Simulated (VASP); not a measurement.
Wanted: the native input for a VASP 6.6.1 run.

```
Task                   : single point
Functional             : PBEsol
Potentials or basis    : VASP PAW PBE potentials, release 64 (Ca_sv, Mg)
Cutoff                 : 520 eV
k mesh                 : 4 × 4 × 4
Occupations            : gaussian, width 0.05 eV
Spin                   : no spin polarisation
Dipole correction      : no
Further INCAR settings : ALGO = Normal; EDIFF = 1e-06; NBANDS = 24
```

The structure of Ca3Mg lies in POSCAR:

```
Ca3Mg
1.0
    5.8152965123      0.0000000000      0.0000000000
    2.9076482562      5.0361945102      0.0000000000
    2.9076482562      1.6787315034      4.7481697194
Ca Mg
3 1
Direct
    0.5000000000      0.5000000000      0.5000000000
    0.2500000000      0.2500000000      0.2500000000
    0.7500000000      0.7500000000      0.7500000000
    0.0000000000      0.0000000000      0.0000000000
```

The cell comes from a database or a generator and needn't be the stable form of this composition.

These files were run (other wordings do the same):

INCAR

```
  ALGO = Normal
  EDIFF = 1E-6
  ENCUT = 520
  GGA = PS
  ISIF = 2
  ISMEAR = 0
  LASPH = T
  LCHARG = T
  LELF = T
  LREAL = F
  LVHAR = T
  LWAVE = F
  NBANDS = 24
  NELM = 100
  PREC = Accurate
  SIGMA = 0.05
```

KPOINTS

```
k-points
0
Gamma
  4 4 4
```

Potentials or basis: VASP PAW PBE potentials, release 64 (Ca_sv, Mg).

Run with:

```bash
$ cat potpaw_PBE.64/Ca_sv/POTCAR potpaw_PBE.64/Mg/POTCAR > POTCAR
$ mpirun -np 1 vasp_std > vasp.out
```

Results of the run:

```json
{
  "Pressure": "0.0 GPa",
  "Band gap on the k mesh": "none (metal or under the smearing width)"
}
```

Caveat: the PAW data sets were made with another functional, which shifts forces and pressure a little.

Wall time 46 s on 1 thread of AMD EPYC 7R13 Processor (Zen 3) (shared host), peak memory 0.28 GiB.
